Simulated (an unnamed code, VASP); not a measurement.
# Ga2S3 in two plane-wave programs, part 2 of 2

Aim: how closely do two programs agree when they are given the same cell, functional and k mesh? The cell is taken from a series of runs on this material, whose earlier steps may have relaxed, scaled, displaced or heated it; both programs get it as it stands.

VASP 6.6.1 and the unnamed code.

So far: Set-up; the unnamed code: relaxation of cell and atoms, BLYP with D3(BJ).

### Step 3. VASP: relaxation of cell and atoms, BLYP with D3(BJ)

Level of this step: BLYP with D3(BJ); plane waves and PAW (Ga_d, S) (VASP).

The same cell, functional (in two slightly different forms), mesh and smearing now go to VASP, with its own data sets.

Lines of VASP's logs that name or quote its potential files are left out.

Contents of INCAR:

```
SYSTEM = Ga2S3
PREC = Accurate
ENCUT = 500
EDIFF = 1E-07
NELM = 120
ISMEAR = 0
SIGMA = 0.02
LREAL = .FALSE.
ALGO = Normal
GGA = B5
ALDAX = 1
AGGAX = 1
AGGAC = 1
ALDAC = 0
IVDW = 12
VDW_S6 = 1
VDW_S8 = 2.6996
VDW_A1 = 0.4298
VDW_A2 = 4.2359
NBANDS = 54
LORBIT = 11
LWAVE = .FALSE.
LCHARG = .FALSE.
ISIF = 3
IBRION = 2
NSW = 80
EDIFFG = -0.005
LASPH = .TRUE.
GGA_COMPAT = .FALSE.
NELMIN = 4
EFERMI = MIDGAP
KPAR = 2
```

Contents of POSCAR:

```
Ga2S3
1.0
    5.5535000000     -3.1975000000      0.0000000000
    5.5535000000      3.1975000000      0.0000000000
   -3.6339230000      0.0000000000      6.0074160000
Ga S
4 6
Direct
    0.6397901011      0.4444700073      0.1251200183
    0.4444699623      0.6397900561      0.6251200183
    0.2681999719      0.1323200658      0.1155899641
    0.1323200207      0.2681999269      0.6155899641
    0.9089001260      0.0810999697      0.9838000232
    0.0810999247      0.9089000810      0.4838000232
    0.4303001098      0.2452999535      0.4998999570
    0.2452999084      0.4303000648      0.9998999570
    0.5901000068      0.7581000068      0.0083999510
    0.7580999617      0.5900999617      0.5083999510
```

Contents of KPOINTS:

```
Automatic mesh
0
Gamma
4 4 4
0 0 0
```

Potentials, in the order of the species: Ga_d and S (PBE family, release 64).

The run is started by

```sh
$ mpirun -np 2 vasp_std
```

Numbers of over 12 decimals in the logs are rounded to 6 here.

The log of the run:

```text
[banner, memory and clock lines left out]
running    2 mpi-ranks, on    1 nodes
 distrk:  each k-point on    1 cores,    2 groups
 distr:  one band on    1 cores,    1 groups

 POSCAR found type information on POSCAR GaS
 POSCAR found :  2 types and      10 ions
|                                                                             |
|               ----> ADVICE to this user running VASP <----                  |
|                                                                             |
|     You enforced a specific xc type in the INCAR file but a different       |
|     [... a line on the potential file left out ...]
|     I HOPE YOU KNOW WHAT YOU ARE DOING!                                     |
|                                                                             |

 LDA part: xc-table for (Slater(with rela. corr.)+VWN5), standard interpolation
 POSCAR, INCAR and KPOINTS ok, starting setup
 FFT: planning ... GRIDC
 FFT: planning ... GRID_SOFT
 FFT: planning ... GRID
 WAVECAR not read
 entering main loop
       N       E                     dE             d eps       ncg     rms          rms(c)
DAV:   1     0.939342955892E+03    0.93934E+03   -0.38154E+04  2884   0.221E+03
DAV:   2     0.141750116760E+03   -0.79759E+03   -0.76577E+03  2816   0.648E+02
DAV:   3    -0.250364254460E+02   -0.16679E+03   -0.16199E+03  3128   0.195E+02
DAV:   4    -0.390394124831E+02   -0.14003E+02   -0.13910E+02  3480   0.586E+01
DAV:   5    -0.394631844386E+02   -0.42377E+00   -0.42305E+00  3554   0.104E+01    0.148E+01
DAV:   6    -0.371915179612E+02    0.22717E+01   -0.44311E+00  4108   0.312E+01    0.107E+01
DAV:   7    -0.371182380003E+02    0.73280E-01   -0.25286E+00  3424   0.724E+00    0.447E+00
DAV:   8    -0.371218235101E+02   -0.35855E-02   -0.51189E-01  3472   0.788E+00    0.207E+00
DAV:   9    -0.371180682767E+02    0.37552E-02   -0.58136E-02  3664   0.341E+00    0.511E-01
DAV:  10    -0.371181393684E+02   -0.71092E-04   -0.15530E-02  3848   0.132E+00    0.452E-01
DAV:  11    -0.371184716010E+02   -0.33223E-03   -0.36849E-03  2876   0.650E-01    0.281E-01
DAV:  12    -0.371185487987E+02   -0.77198E-04   -0.66027E-04  3606   0.854E-01    0.191E-01
DAV:  13    -0.371185565453E+02   -0.77466E-05   -0.19325E-04  4236   0.333E-01    0.103E-01
DAV:  14    -0.371185560898E+02    0.45554E-06   -0.57376E-05  3584   0.151E-01    0.291E-02
DAV:  15    -0.371185595165E+02   -0.34267E-05   -0.54229E-05  4396   0.613E-02    0.216E-02
DAV:  16    -0.371185594306E+02    0.85860E-07   -0.49676E-06  4804   0.551E-02    0.271E-03
DAV:  17    -0.371185597174E+02   -0.28675E-06   -0.71619E-06  2892   0.174E-02    0.751E-03
DAV:  18    -0.371185598190E+02   -0.10160E-06   -0.12033E-06  2478   0.684E-03    0.632E-03
DAV:  19    -0.371185599798E+02   -0.16083E-06   -0.13514E-07  1704   0.194E-02    0.711E-03
DAV:  20    -0.371185596408E+02    0.33903E-06   -0.21202E-06  2664   0.815E-02    0.290E-03
DAV:  21    -0.371185596550E+02   -0.14179E-07   -0.13374E-07  1968   0.839E-03
   1 F= -.43237666E+02 E0= -.43237666E+02  d E =-.432377E+02
[... from here on, the cycles between the ionic steps are left out ...]
   2 F= -.43273783E+02 E0= -.43273783E+02  d E =-.361170E-01
  24 F= -.43323387E+02 E0= -.43323387E+02  d E =-.805769E-04
  25 F= -.43323406E+02 E0= -.43323406E+02  d E =-.193305E-04
  26 F= -.43323406E+02 E0= -.43323406E+02  d E =-.195973E-04
  27 F= -.43323406E+02 E0= -.43323406E+02  d E =-.194108E-04
  28 F= -.43323427E+02 E0= -.43323427E+02  d E =-.212769E-04
  29 F= -.43323432E+02 E0= -.43323432E+02  d E =-.258679E-04
  30 F= -.43323436E+02 E0= -.43323436E+02  d E =-.294374E-04
  31 F= -.43323434E+02 E0= -.43323434E+02  d E =-.279900E-04
  32 F= -.43323435E+02 E0= -.43323435E+02  d E =-.290705E-04
  33 F= -.43323446E+02 E0= -.43323446E+02  d E =-.108992E-04
  34 F= -.43323446E+02 E0= -.43323446E+02  d E =-.111074E-04
 curvature:  -2.98 expect dE=-0.241E-04 dE for cont linesearch -0.254E-06
 ZBRENT: accuracy reached
 trial: gam= 0.18976 g(F)=  0.520E-05 g(S)=  0.290E-05 ort = 0.275E-05 (trialstep = 0.115E+01)
 search vector abs. value=  0.123E-04
 bond charge predicted
       N       E                     dE             d eps       ncg     rms          rms(c)
DAV:   1    -0.371682077633E+02   -0.81158E-03   -0.11222E-03  3132   0.196E-01    0.302E-02
DAV:   2    -0.371682069922E+02    0.77109E-06   -0.12929E-04  3560   0.108E-01    0.129E-02
DAV:   3    -0.371682047154E+02    0.22769E-05   -0.15625E-05  3658   0.351E-02    0.707E-03
DAV:   4    -0.371682037133E+02    0.10020E-05   -0.30282E-06  3760   0.417E-02    0.225E-03
DAV:   5    -0.371682035829E+02    0.13042E-06   -0.10121E-06  2706   0.246E-02    0.931E-04
DAV:   6    -0.371682036087E+02   -0.25822E-07   -0.82306E-07  2712   0.799E-03
  35 F= -.43323452E+02 E0= -.43323452E+02  d E =-.526580E-05
 trial-energy change:   -0.000005  1 .order   -0.000006   -0.000010   -0.000002
 step:   1.5073(harm=  1.3571)  dis= 0.00049  next Energy=   -43.323452 (dE=-0.549E-05)
 reached required accuracy - stopping structural energy minimisation
```

Hardware: 2 MPI ranks of Intel Xeon Platinum 8488C (Sapphire Rapids), shared host.

Parts of OUTCAR (step 3):

```text
ion  position               nearest neighbor table
   1  0.640  0.444  0.125-   5 2.19  10 2.31   8 2.31   9 2.33
   2  0.444  0.640  0.625-   6 2.19   9 2.31   7 2.31  10 2.33
   3  0.268  0.132  0.116-   5 2.20   8 2.31   7 2.32   9 2.32
   4  0.132  0.268  0.616-   6 2.20   7 2.31   8 2.32  10 2.32
   5  0.909  0.081  0.984-   1 2.19   3 2.20
   6  0.081  0.909  0.484-   2 2.19   4 2.20
   7  0.430  0.245  0.500-   4 2.31   2 2.31   3 2.32
   8  0.245  0.430  1.000-   3 2.31   1 2.31   4 2.32
   9  0.590  0.758  0.008-   2 2.31   3 2.32   1 2.33
  10  0.758  0.590  0.508-   1 2.31   4 2.32   2 2.33

  LATTYP: Found a base centered monoclinic cell.
 ALAT       =    11.1070000000
 B/A-ratio  =     0.5757630323
 C/A-ratio  =     0.6321239010
 COS(beta)  =    -0.5175791074

 Subroutine GETGRP returns: Found  2 space group operations
 (whereof  1 operations were pure point group operations)

The static configuration has the point symmetry C_1 .
 The point group associated with its full space group is C_1h.

 Found     24 irreducible k-points:

   k-points           NKPTS =     24   k-points in BZ     NKDIM =     24   number of bands    NBANDS=     54

   dimension x,y,z NGX =    48 NGY =   48 NGZ =   54
   dimension x,y,z NGXF=    96 NGYF=   96 NGZF=  108

   ENCUT  =  500.0 eV  36.75 Ry    6.06 a.u.  11.68 11.68 12.80*2*pi/ulx,y,z

   NELECT =      88.0000    total number of electrons

 k-points in reciprocal lattice and weights: Automatic mesh
   0.00000000  0.00000000  0.00000000       0.016
   0.25000000  0.00000000  0.00000000       0.062
   0.50000000  0.00000000  0.00000000       0.031
   0.25000000  0.25000000  0.00000000       0.031
   0.50000000  0.25000000  0.00000000       0.062
  -0.25000000  0.25000000  0.00000000       0.031
   0.50000000  0.50000000  0.00000000       0.016
   0.00000000  0.00000000  0.25000000       0.031
   0.25000000  0.00000000  0.25000000       0.062
[...]
-0.25000000  0.25000000  0.50000000       0.031
   0.50000000  0.50000000  0.50000000       0.016

 Edisp (eV)   -6.15605

 average (electrostatic) potential at core
       1 -66.3160       2 -66.3160       3 -66.3199       4 -66.3199       5 -86.3953
       6 -86.3953       7 -87.3035       8 -87.3035       9 -87.2582      10 -87.2582

 E-fermi :   4.9118

 k-point     1 :       0.0000    0.0000    0.0000
  band No.  band energies     occupation
    ...
     40       2.7376      2.00000
     41       3.0696      2.00000
     42       3.4336      2.00000
     43       3.5904      2.00000
     44       4.0799      2.00000
     45       5.7437      0.00000
     46       6.2303      0.00000
     47       7.1695      0.00000
     48       7.3580      0.00000
     49       8.2934      0.00000
    ...

 k-point     2 :       0.2500    0.0000    0.0000
  band No.  band energies     occupation
    ...
     40       2.2245      2.00000
     41       2.5298      2.00000
     42       3.0095      2.00000
     43       3.2950      2.00000
     44       4.0086      2.00000
     45       6.4406      0.00000
     46       6.6839      0.00000
     47       6.9899      0.00000
     48       7.3590      0.00000
     49       8.3004      0.00000
    ...

 k-point     3 :       0.5000    0.0000    0.0000
  band No.  band energies     occupation
    ...
     40       2.1400      2.00000
     41       2.4644      2.00000
     42       2.7527      2.00000
     43       2.9051      2.00000
     44       3.9243      2.00000
     45       6.4360      0.00000
     46       6.4898      0.00000
     47       7.0279      0.00000
     48       7.4186      0.00000
     49       7.9395      0.00000
    ...

 Edisp (eV)   -6.15525

  Total      -0.00455    -0.01975    -0.00656     0.00000     0.00000     0.00345
  in kB      -0.03427    -0.14879    -0.04942     0.00000     0.00000     0.02596
  external pressure =       -0.08 kB  Pullay stress =        0.00 kB

  energy-cutoff  :      500.00
  volume of cell :      212.66
      direct lattice vectors                 reciprocal lattice vectors
     5.516285740 -3.187243343 -0.014913062     0.090787611 -0.156875377  0.054341880
     5.516285740  3.187243343 -0.014913062     0.090787611  0.156875377  0.054341880
    -3.625762853  0.000000000  6.057470689     0.000447025  0.000000000  0.165352976

 POSITION                                       TOTAL-FORCE (eV/Angst)
 -----------------------------------------------------------------------------------
      5.52994     -0.62218      0.72964        -0.000596      0.000102     -0.000319
      3.71706      0.62218      3.75838        -0.000596     -0.000102     -0.000319
      1.78222     -0.44734      0.70183        -0.001130     -0.000748     -0.000194
     -0.03066      0.44734      3.73056        -0.001130      0.000748     -0.000194
      1.83947     -2.67185      5.92924         0.002034      0.000347      0.000749
      3.65235      2.67185      2.90050         0.002034     -0.000347      0.000749
      1.90857     -0.66034      3.03949        -0.000288      0.001252      0.000572
      3.72145      0.66034      0.01075        -0.000288     -0.001252      0.000572
      7.47249      0.50030      0.02916        -0.000020     -0.001461     -0.000807
      5.65961     -0.50030      3.05790        -0.000020      0.001461     -0.000807
 -----------------------------------------------------------------------------------
    total drift:                                0.000864     -0.000018      0.000666

  FREE ENERGIE OF THE ION-ELECTRON SYSTEM (eV)
  ---------------------------------------------------
  free  energy   TOTEN  =       -43.3234515942 eV

  energy  without entropy=      -43.3234515942  energy(sigma->0) =      -43.32345159

 reached required accuracy - stopping structural energy minimisation

 total charge
# of ion       s       p       d       tot
------------------------------------------
    1        0.834   0.756  10.056  11.647
    2        0.834   0.756  10.056  11.647
    3        0.835   0.749  10.055  11.639
    4        0.835   0.749  10.055  11.639
    5        1.361   2.393   0.000   3.754
    6        1.361   2.393   0.000   3.754
    7        1.356   2.397   0.000   3.753
    8        1.356   2.397   0.000   3.753
    9        1.356   2.397   0.000   3.753
   10        1.356   2.397   0.000   3.753
--------------------------------------------------
tot         11.484  17.386  40.222  69.093

[... 3 further parts left out ...]
```

CONTCAR:

```
Ga2S3
   1.00000000000000
     5.5162857395399749   -3.1872433429728653   -0.0149130615261345
     5.5162857395399749    3.1872433429728653   -0.0149130615261345
    -3.6257628526913082    0.0000000000000000    6.0574706893159851
  Ga              S
     4     6
Direct
     0.6393042971080950    0.4440962195714601    0.1231201831764283
     0.4440961745714599    0.6393042521080948    0.6231201831764284
     0.2701186135282622    0.1297655594976813    0.1168456207877311
     0.1297655143976793    0.2701185685282620    0.6168456207877311
     0.9083545250901569    0.0700587336578104    0.9812394828544607
     0.0700586886578102    0.9083544800901567    0.4812394828544606
     0.4420378304183331    0.2348550367126112    0.5034419491855525
     0.2348549916126092    0.4420377854183329    0.0034419491855526
     0.6015105314064626    0.7584789717091273    0.0081626775958280
     0.7584789266091253    0.6015104863064606    0.5081626775958278
```

The run keeps the 2 symmetry operations of its start, so it cannot find a distortion of lower symmetry.

### Step 4. Differences

Known differences besides the potentials themselves: the cutoff is 420 eV in the unnamed code and 500 eV in VASP; the unnamed code makes its cores anew for this functional, VASP keeps those of its PBE data sets; VASP's log shows a relativistic correction to its local exchange, the unnamed code's none; the unnamed code adds a Pulay correction to the stress that steers its cell, VASP none. Total energies have different zeros and are not compared.

Both answers:

```
                                         quantity  unnamed   VASP  difference
                                      volume (Å³)  212.79  212.66     +0.06 %
edge a after relaxation, in the typed setting (Å)   6.374   6.371     +0.05 %
edge c after relaxation, in the typed setting (Å)   7.060   7.060     +0.00 %
```

### Step 5. Results

```yaml
difference_in_volume_relaxation_of_cell_and_atoms_blyp_with_d3_bj: 0.061 %
```

What this shows: The difference in volume is 0.061 % (relaxation of cell and atoms, BLYP with D3(BJ)), within the 1.2 % picked in this series as the mark of a large difference, as far as the stopping tolerances let one tell. Such differences can come from data sets, numerical settings and the points named under the comparisons, not from the functional's error against experiment.

[Lines on the potential files, build, host, timing and source positions are cut from VASP's logs without a mark.]

[Logs are printed without paths, hosts, clocks, repeated set-up lines and the standing remarks that a program may print on its own settings, such as how far it seeks lower states.]

[Hosts, paths, dates, database ids (printed as entryN), source tags and the programs' standing remarks are cut or masked in the printed files.]

[VASP runs that did not converge can be left out without a line of their own.]
